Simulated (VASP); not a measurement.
InAg3:

```
In Ag
1.0
     4.18705    0.00000    0.00000
     0.00000    4.18705    0.00000
     0.00000    0.00000    4.18705
In Ag
1 3
Direct
  0.00000 0.00000 0.00000
  0.00000 0.50000 0.50000
  0.50000 0.50000 0.00000
  0.50000 0.00000 0.50000
```

The cell comes from a database or a generator and needn't be the stable form of this composition.

```yaml
Program: VASP 6.6.1
Task: relaxation of cell and atoms
Functional: PBE
Potentials_or_basis: VASP PAW PBE potentials, release 64 (In_d, Ag)
Cutoff: 600 eV
k_mesh: 4 × 4 × 4
Occupations: gaussian, width 0.1 eV
Spin: no spin polarisation
```

At the start: pressure 3.5 GPa; volume 18.35 Å³/atom.

**Question.** How do energy, volume and symmetry change on relaxing?

**Answer.** Over 3 steps the energy falls by 7.7 meV/atom and the volume is 19.10 Å³/atom (+4.1 %); space group Pm-3m (No. 221, to 0.05 Å).

Step by step:
```
step  energy change (eV)  largest force (eV/Å)  pressure (GPa)  volume (Å³)
   1              0.0000                0.0000            3.45        73.40
   2             -0.0257                0.0000           -1.23        77.69
   3             -0.0308                0.0000            0.01        76.39
```

Final structure:
```yaml
crystal:
  lattice:
    - [4.24303, 0.00000, 0.00000]
    - [0.00000, 4.24303, 0.00000]
    - [0.00000, 0.00000, 4.24303]
  atoms:
    - { symbol: In, position: [0.00000, 0.00000, 0.00000] }
    - { symbol: Ag, position: [0.00000, 0.50000, 0.50000] }
    - { symbol: Ag, position: [0.50000, 0.50000, 0.00000] }
    - { symbol: Ag, position: [0.50000, 0.00000, 0.50000] }
```

Caveat: the k mesh is coarse (spacing up to 0.38 Å⁻¹), so the values aren't converged.

Time and hardware: the PBE cell relaxation behind this (4 atoms in its input) took 48 s on one MPI rank of Intel Xeon Platinum 8488C (Sapphire Rapids). Command: `mpirun -np 1 vasp_std > vasp.out`. The host was shared with other jobs.
